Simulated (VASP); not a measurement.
# Li3Al3Si5O16 (a cell with a defect) in VASP: electric field gradients with PBE

Aim: the electric field gradients of Li3Al3Si5O16 (a cell with a defect) with PBE.

Program: VASP 6.6.1. These are calculated values, not measurements. Logs are shortened: lines on timing, memory, paths and dates and some standing lists are left out, and cuts for length are marked.

## 1. The cell of the first run

The cell holds a defect, 27 atoms: a = 6.774 Å, b = 6.480 Å, c = 8.149 Å, α = 92.51°, β = 87.76°, γ = 86.54°.

## 2. Electric field gradients, PBE

File INCAR:

```
SYSTEM = Li3Al3Si5O16
PREC = Accurate ; ENCUT = 520
EDIFF = 1E-8 ; ISMEAR = 0
SIGMA = 0.01 ; LREAL = Auto
LASPH = .TRUE. ; NELM = 100
ALGO = Normal ; ISIF = 2
LWAVE = .FALSE. ; LCHARG = .FALSE.
GGA = PE ; LEFG = .TRUE.
ISYM = 0 ; NBANDS = 86
```

File KPOINTS:

```
Automatic mesh
0
G
  3 3 3
  0 0 0
```

File POSCAR:

```
Li3Al3Si5O16
1.0
    6.7699746900      0.2014343700      0.1332349000
    0.2014343700      6.4747708400     -0.1454928000
    0.1642607800     -0.1793731200      8.1452534600
Si Al Li O
5 3 3 16
Direct
    0.5827696900      0.2426634900      0.3941254400
    0.2455383300      0.5364306800      0.0952826900
    0.7853078900      0.4259647800      0.0846503200
    0.7848973200      0.5224788400      0.5860710000
    0.5440735300      0.7247504800      0.9090830800
    0.4947621800      0.2303620800      0.8932642700
    0.2721487600      0.4916889800      0.6157020900
    0.4641920700      0.7443302300      0.4008139900
    0.2724786200      1.0039499200      0.6923855200
    0.3521485600      1.0240707500      0.1617579400
    0.0016838900      0.6800295700      0.3599527000
    0.0212208300      0.5136001900      0.5764406500
    0.3571325800      0.3068056900      0.0861966900
    0.7216636300      0.6671444200      0.4329887600
    0.4958773400      1.0177285500      0.3631114500
    1.0069549400      0.5096623000      0.1088875000
    0.3415733100      0.2748477200      0.7287820800
    0.2752099100      0.7224387500      0.2363612200
    0.3215062300      0.6260886900      0.9154704300
    0.3299313100      0.7539686200      0.5928431500
    0.4028747800      0.4243383300      0.4164562100
    0.7385956000      0.2873909100      0.2412215500
    0.7429727000      0.2921468600      0.9196983200
    0.4861250200     -0.0333949000      0.9246988400
    0.6488300200      0.6486103800      0.0789534800
    0.7147845400      0.2826290900      0.5592367000
    0.6875074300      0.6434436000      0.7542139300
```

Potentials or basis: VASP PAW PBE potentials, release 64 (Si, Al, Li_sv, O).

On the command line:

```sh
cat potpaw_PBE.64/Si/POTCAR potpaw_PBE.64/Al/POTCAR potpaw_PBE.64/Li_sv/POTCAR potpaw_PBE.64/O/POTCAR > POTCAR
mpirun -np 1 vasp_std > vasp.out
```

OUTCAR:

```text
SYSTEM = Li3Al3Si5O16
   PREC = Accurate
   ENCUT = 520
   EDIFF = 1E-8
   ISMEAR = 0
   LREAL = Auto
   LASPH = .TRUE.
   NELM = 100
   ISIF = 2
   GGA = PE
   ISYM = 0

 ion  position               nearest neighbor table
   1  0.583  0.243  0.394-  15 1.62  21 1.64  22 1.65  26 1.66   4 2.80   7 3.05   3 3.14
   2  0.246  0.536  0.095-  13 1.63  16 1.64  18 1.66  19 1.67  11 2.76   5 2.85   6 2.93   8 3.23

   3  0.785  0.426  0.085-  23 1.61  22 1.62  16 1.64  25 1.67   6 2.88   5 2.92   1 3.14
   4  0.785  0.522  0.586-  12 1.60  27 1.64  14 1.65  26 1.66  11 2.59   1 2.80   8 3.02
   5  0.544  0.725  0.909-  24 1.59  27 1.61  25 1.66  19 1.67   2 2.85   3 2.92   6 3.24
   6  0.495  0.230  0.893-  24 1.74  17 1.75  23 1.77  13 1.83   9 2.71  10 2.78   3 2.88   2 2.93
                             5 3.24   7 3.25
   7  0.272  0.492  0.616-  12 1.74  17 1.76  20 1.78  21 1.84  19 2.60   8 2.79   1 3.05   6 3.25

   8  0.464  0.744  0.401-  20 1.78  14 1.82  15 1.83  18 1.90  21 2.15   7 2.79  10 2.81   4 3.02
                             2 3.23
   9  0.272  0.004  0.692-  20 1.79  17 1.86   6 2.71
  10  0.352  0.024  0.162-  15 1.94  13 1.96  24 2.11  18 2.16   6 2.78   8 2.81
  11  0.002  0.680  0.360-  14 1.97  12 2.11  18 2.11  16 2.28   4 2.59   2 2.76
  12  0.021  0.514  0.576-   4 1.60   7 1.74  11 2.11
  13  0.357  0.307  0.086-   2 1.63   6 1.83  10 1.96
  14  0.722  0.667  0.433-   4 1.65   8 1.82  11 1.97
  15  0.496  0.018  0.363-   1 1.62   8 1.83  10 1.94
  16  0.007  0.510  0.109-   2 1.64   3 1.64  11 2.28
  17  0.342  0.275  0.729-   6 1.75   7 1.76   9 1.86
  18  0.275  0.722  0.236-   2 1.66   8 1.90  11 2.11  10 2.16
  19  0.322  0.626  0.915-   5 1.67   2 1.67   7 2.60
  20  0.330  0.754  0.593-   8 1.78   7 1.78   9 1.79
  21  0.403  0.424  0.416-   1 1.64   7 1.84   8 2.15
  22  0.739  0.287  0.241-   3 1.62   1 1.65
  23  0.743  0.292  0.920-   3 1.61   6 1.77
  24  0.486  0.967  0.925-   5 1.59   6 1.74  10 2.11
  25  0.649  0.649  0.079-   5 1.66   3 1.67
  26  0.715  0.283  0.559-   4 1.66   1 1.66
  27  0.688  0.643  0.754-   5 1.61   4 1.64

IMPORTANT INFORMATION: All symmetrisations will be switched off!
NOSYMM: (Re-)initialisation of all symmetry stuff for point group C_1.

----------------------------------------------------------------------------------------

                                     Primitive cell

  volume of cell :     356.3808

  direct lattice vectors                    reciprocal lattice vectors
     6.769974690  0.201434370  0.133234900     0.147910746 -0.004670938 -0.003085696
     0.201434370  6.474770840 -0.145492800    -0.004670938  0.154669591  0.003500299
     0.164260780 -0.179373120  8.145253460    -0.002502864  0.002839156  0.122883885

  length of vectors
     6.774281117  6.479537128  8.148883988     0.148016648  0.154779689  0.122942159

  position of ions in fractional coordinates (direct lattice)
     0.582769690  0.242663490  0.394125440
     0.245538330  0.536430680  0.095282690
     0.785307890  0.425964780  0.084650320
     0.784897320  0.522478840  0.586071000
     0.544073530  0.724750480  0.909083080
     0.494762180  0.230362080  0.893264270
[... 19 lines left out ...]
     0.714784540  0.282629090  0.559236700
     0.687507430  0.643443600  0.754213930

  ion indices of the primitive-cell ions
   primitive index   ion index
                 1           1
                 2           2
                 3           3
                 4           4
                 5           5
                 6           6
[... 19 lines left out ...]
                26          26
                27          27

----------------------------------------------------------------------------------------

 KPOINTS: Automatic mesh

Automatic generation of k-mesh.
 Grid dimensions read from file:
 generate k-points for:    3    3    3

 Generating k-lattice:

  Cartesian coordinates                     Fractional coordinates (reciprocal lattice)
     0.049303582 -0.001556979 -0.001028565     0.333333333  0.000000000  0.000000000
[... 55 lines left out ...]
   ISYM   =      0    0-nonsym 1-usesym 2-fastsym
   POTIM  = 0.5000    time-step for ionic-motion
   TEBEG  =    0.0;   TEEND  =   0.0 temperature during run
   PSTRESS=    0.0 pullay stress
   NELECT =     134.0000    total number of electrons
   NUPDOWN=      -1.0000    fix difference up-down
   EMIN   =  10.00;   EMAX   =-10.00  energy-range for DOS
   EFERMI =   0.00;   METHOD = LEGACY
   ISMEAR =     0;   SIGMA  =   0.01  broadening in eV -4-tet -1-fermi 0-gaus
   EFERMI_NEDOS =   21; number of points for ismear=-14 and -15
   IALGO  =     38    algorithm
   IMIX   =      4    mixing-type and parameters
     AMIX     =   0.40;   BMIX     =  1.00
     AMIX_MAG =   1.60;   BMIX_MAG =  1.00
  volume/ion in A,a.u.               =      13.20        89.07
  Fermi-wavevector in a.u.,A,eV,Ry     =   1.181603  2.232906 18.996265  1.396186
  Thomas-Fermi vector in A             =   2.317873
   LORBIT       =      0    0 simple, 1 ext, 2 COOP (PROOUT), +10 PAW based schemes
   GGA     = PE    functional components
   LHFCALC =     F    Hartree Fock is set to
   AEXX    =    0.0000 exact exchange contribution
   IVDW    =     0    specifies the selected vdW correction
   LEPSILON=     F    determine dielectric tensor
   LRPA    =     F    only Hartree local field effects (RPA)
 non-spin polarized calculation
 Gauss-broadening in eV      SIGMA  =   0.01
  energy-cutoff  :      520.00
  volume of cell :      356.38
 maximum number of plane-waves:      9616
 NGX is ok and might be reduce to    50
   NGX = 25   NGY = 25   NGZ = 31

 number of electron     134.0000000 magnetization

 Free energy of the ion-electron system (eV)
  ---------------------------------------------------
  ext. energy  EPLUGINS =         0.00000000
  ---------------------------------------------------
  free energy    TOTEN  =      -194.97521202 eV

  energy without entropy =     -194.97521202  energy(sigma->0) =     -194.97521202

 E-fermi :   1.2919     XC(G=0):  -8.5668

 val. band max:        1.1784399690   @ k =   0.3333   0.0000   0.0000
 cond. band min:       5.6357595885   @ k =   0.0000   0.0000   0.0000
 fundamental gap:      4.4573196194
 Fermi energy:         1.2918638360

 k-point     1 :       0.0000    0.0000    0.0000
  band No.  band energies     occupation
      1     -42.5365      2.00000
      2     -42.0998      2.00000
      3     -41.6960      2.00000
      4     -18.6837      2.00000
      5     -17.8471      2.00000
      6     -17.7880      2.00000
[... 1137 lines left out ...]
     78       9.7577      0.00000
     79       9.9636      0.00000
 [bands above 79 left out]

------------------------ aborting loop because EDIFF is reached ----------------------------------------

  FORCE on cell =-STRESS in cart. coord.  units (eV):
  Direction    XX          YY          ZZ          XY          YZ          ZX
  --------------------------------------------------------------------------------------
  -------------------------------------------------------------------------------------
  Total        3.8048644      4.1000535      4.2503820      0.0583417      0.0505629      0.0833885
  in kB       17.1054872     18.4325656     19.1083960      0.2622859      0.2273151      0.3748889
  external PRESSURE =      18.2154829 kB  Pullay stress =       0.0000000 kB

 VOLUME and BASIS-vectors are now :
 -----------------------------------------------------------------------------
  energy-cutoff  :      520.00
  volume of cell :      356.38
      direct lattice vectors                 reciprocal lattice vectors
     6.769974690  0.201434370  0.133234900     0.147910746 -0.004670938 -0.003085696
     0.201434370  6.474770840 -0.145492800    -0.004670938  0.154669591  0.003500299
     0.164260780 -0.179373120  8.145253460    -0.002502864  0.002839156  0.122883885

 POSITION                                       TOTAL-FORCE (eV/Angst)
 -----------------------------------------------------------------------------------
      4.05896      1.61788      3.25259         0.032000     -0.061417     -0.013852
      1.78600      3.50563      0.73077        -0.091545      0.032406      0.003731
      5.41622      2.90103      0.73215         0.100832      0.019830      0.061208
      5.51525      3.43591      4.80226         0.026645      0.020102      0.067375
      3.97868      4.63912      7.37176         0.003316      0.024382     -0.021283
      3.54266      1.43098      7.30827        -0.003912     -0.047460      0.005630
[... 19 lines left out ...]
      4.98787      1.87363      4.60924         0.009368     -0.027041      0.008011
      4.90791      4.16935      6.14125         0.015003     -0.010325     -0.013317
 -----------------------------------------------------------------------------------
    total drift:                                0.021204      0.001748      0.005032

  FREE ENERGIE OF THE ION-ELECTRON SYSTEM (eV)
  ---------------------------------------------------
  free  energy   TOTEN  =      -194.9752120238 eV

  energy  without entropy=     -194.9752120238  energy(sigma->0) =     -194.97521202

 Electric field gradients (V/A^2)
---------------------------------------------------------------------
 ion       V_xx      V_yy      V_zz      V_xy      V_xz      V_yz
---------------------------------------------------------------------
   1      -0.166   -16.659    16.825    -6.876    -0.765   -16.176
   2      10.594   -26.309    15.715     6.211    11.920   -19.478
   3      19.438    -3.593   -15.845   -13.806   -15.081    -3.926
   4     -15.009     0.534    14.475     2.259    -2.756     1.971
   5       7.839   -19.235    11.395    17.432    12.080     0.541
   6     -13.811    12.347     1.464    -4.493   -24.926     6.233
[... 19 lines left out ...]
  26     -36.858    38.217    -1.359    36.061    45.397    32.693
  27      -5.893   -27.746    33.638   -15.913   -60.908    57.330
---------------------------------------------------------------------

 Electric field gradients after diagonalization (V/A^2)
 (convention: |V_zz| > |V_xx| > |V_yy|)
----------------------------------------------------------------------
 ion       V_xx      V_yy      V_zz     asymmetry (V_yy - V_xx)/ V_zz
----------------------------------------------------------------------
   1      23.516     1.473   -24.990       0.882
   2      28.231     7.975   -36.206       0.559
   3     -25.197    -4.079    29.277       0.721
   4      14.947     0.685   -15.632       0.912
   5      25.421     2.976   -28.397       0.790
   6      24.682     7.561   -32.243       0.531
[... 19 lines left out ...]
  26     -69.368   -12.557    81.924       0.693
  27     -70.280   -32.041   102.321       0.374
----------------------------------------------------------------------

           NMR quadrupolar parameters

 Cq : quadrupolar parameter    Cq=e*Q*V_zz/h
 eta: asymmetry parameters     (V_yy - V_xx)/ V_zz
 Q  : nuclear electric quadrupole moment in mb (millibarn)
----------------------------------------------------------------------
 ion       Cq(MHz)       eta       Q (mb)
----------------------------------------------------------------------
   1      -0.060       0.882       1.000
   2      -0.088       0.559       1.000
   3       0.071       0.721       1.000
   4      -0.038       0.912       1.000
   5      -0.069       0.790       1.000
   6      -0.078       0.531       1.000
[... 19 lines left out ...]
  26       0.198       0.693       1.000
  27       0.247       0.374       1.000
----------------------------------------------------------------------
```

Wall time 8.3 min (1 thread of Intel Xeon Platinum 8488C (Sapphire Rapids), shared host); peak memory 0.54 GiB.

Results:

```yaml
Free_energy: -194.9752 eV
Largest_force: 0.120 eV/Å
Band_gap_on_the_k_mesh: 4.46 eV
Largest_electric_field_gradient_by_atom: Si -25.0, -36.2, +29.3, -15.6, -28.4; Al -32.2, -40.4, +19.9; Li -2.9, +1.4, +1.5; O +64.3, +58.2, +57.9, +75.0, +94.3, +45.8, +64.8, +75.2, +34.4, +53.7, +94.0, +64.5, +60.4, +78.3, +81.9, +102.3 V/Å²
```

Forces in eV/Å, atoms in the order of the input:
```
Si   0.032 -0.061 -0.014
Si  -0.092  0.032  0.004
Si   0.101  0.020  0.061
Si   0.027  0.020  0.067
Si   0.003  0.024 -0.021
Al  -0.004 -0.047  0.006
Al  -0.059  0.007 -0.018
Al   0.006  0.029 -0.021
Li  -0.025  0.010  0.015
Li  -0.012 -0.006 -0.020
Li   0.012  0.009 -0.001
O    0.062 -0.013  0.005
O    0.019 -0.047  0.000
O   -0.023  0.021 -0.025
O   -0.011 -0.041  0.006
O   -0.007 -0.007 -0.005
O    0.012  0.032  0.007
O   -0.004  0.022  0.018
O   -0.001  0.009 -0.011
O   -0.007 -0.007  0.024
O   -0.026  0.037  0.005
O   -0.017 -0.013 -0.006
O   -0.016 -0.039 -0.054
O    0.002  0.039 -0.023
O    0.003  0.007  0.006
O    0.009 -0.027  0.008
O    0.015 -0.010 -0.013
```

Electric field gradients, principal values (V/Å²):
```csv
atom,least,middle,greatest (by size)
1 Si,1.473,23.516,-24.990
2 Si,7.975,28.231,-36.206
3 Si,-4.079,-25.197,29.277
4 Si,0.685,14.947,-15.632
5 Si,2.976,25.421,-28.397
6 Al,7.561,24.682,-32.243
7 Al,0.369,40.074,-40.442
8 Al,-5.070,-14.810,19.880
9 Li,1.360,1.588,-2.949
10 Li,-0.434,-0.920,1.355
11 Li,-0.019,-1.518,1.537
12 O,-15.897,-48.371,64.268
13 O,-14.439,-43.774,58.213
14 O,-4.271,-53.609,57.879
15 O,-27.376,-47.639,75.016
16 O,-32.356,-61.979,94.334
17 O,-1.468,-44.334,45.802
18 O,-18.305,-46.487,64.792
19 O,-7.747,-67.424,75.170
20 O,-7.867,-26.494,34.361
21 O,-4.412,-49.259,53.671
22 O,-25.612,-68.378,93.990
23 O,-4.460,-60.088,64.548
24 O,-17.906,-42.482,60.388
25 O,-21.431,-56.877,78.308
26 O,-12.557,-69.368,81.924
27 O,-32.041,-70.280,102.321
```

Caveat: the cutoff is under 1.25 times the usual one of these potentials, so pressure, stress and relaxed cells hold a basis-set (Pulay) error; without QUAD_EFG the Cq values of the log hold for a quadrupole moment of 1 mb, not for the nuclei.
